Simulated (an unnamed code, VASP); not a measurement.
## SrCa3 in VASP and in the unnamed code

```xyz
4
Lattice="6.0390 0.0000 0.0000 3.0195 5.2300 0.0000 3.0195 1.7433 4.9309" Properties=species:S:1:pos:R:3 pbc="T T T"
Sr    0.0000    0.0000    0.0000
Ca    3.0195    1.7433    1.2327
Ca    9.0586    5.2300    3.6981
Ca    6.0390    3.4866    2.4654
```

Alike in both runs: functional BLYP; dispersion D3(BJ); k mesh 4 × 4 × 4; occupations gaussian, width 0.05 eV; no spin polarisation.

The unnamed code relaxed the structure, and its values are those at the end. VASP's run is a single point on that final structure, the one shown.

|  | VASP | unnamed code |
| --- | --- | --- |
| version | VASP 6.6.1 | unnamed code |
| potentials or method | VASP PAW PBE potentials, release 64 (Sr_sv, Ca_sv), cutoff 520 eV | plane waves, PAW |
| valence electrons in the cell | 40 | 40 |

```csv
,VASP,unnamed code,unnamed code less VASP
pressure (GPa),0.0,0.0,-0.02
```

VASP's potentials were made for PBE, not for BLYP.
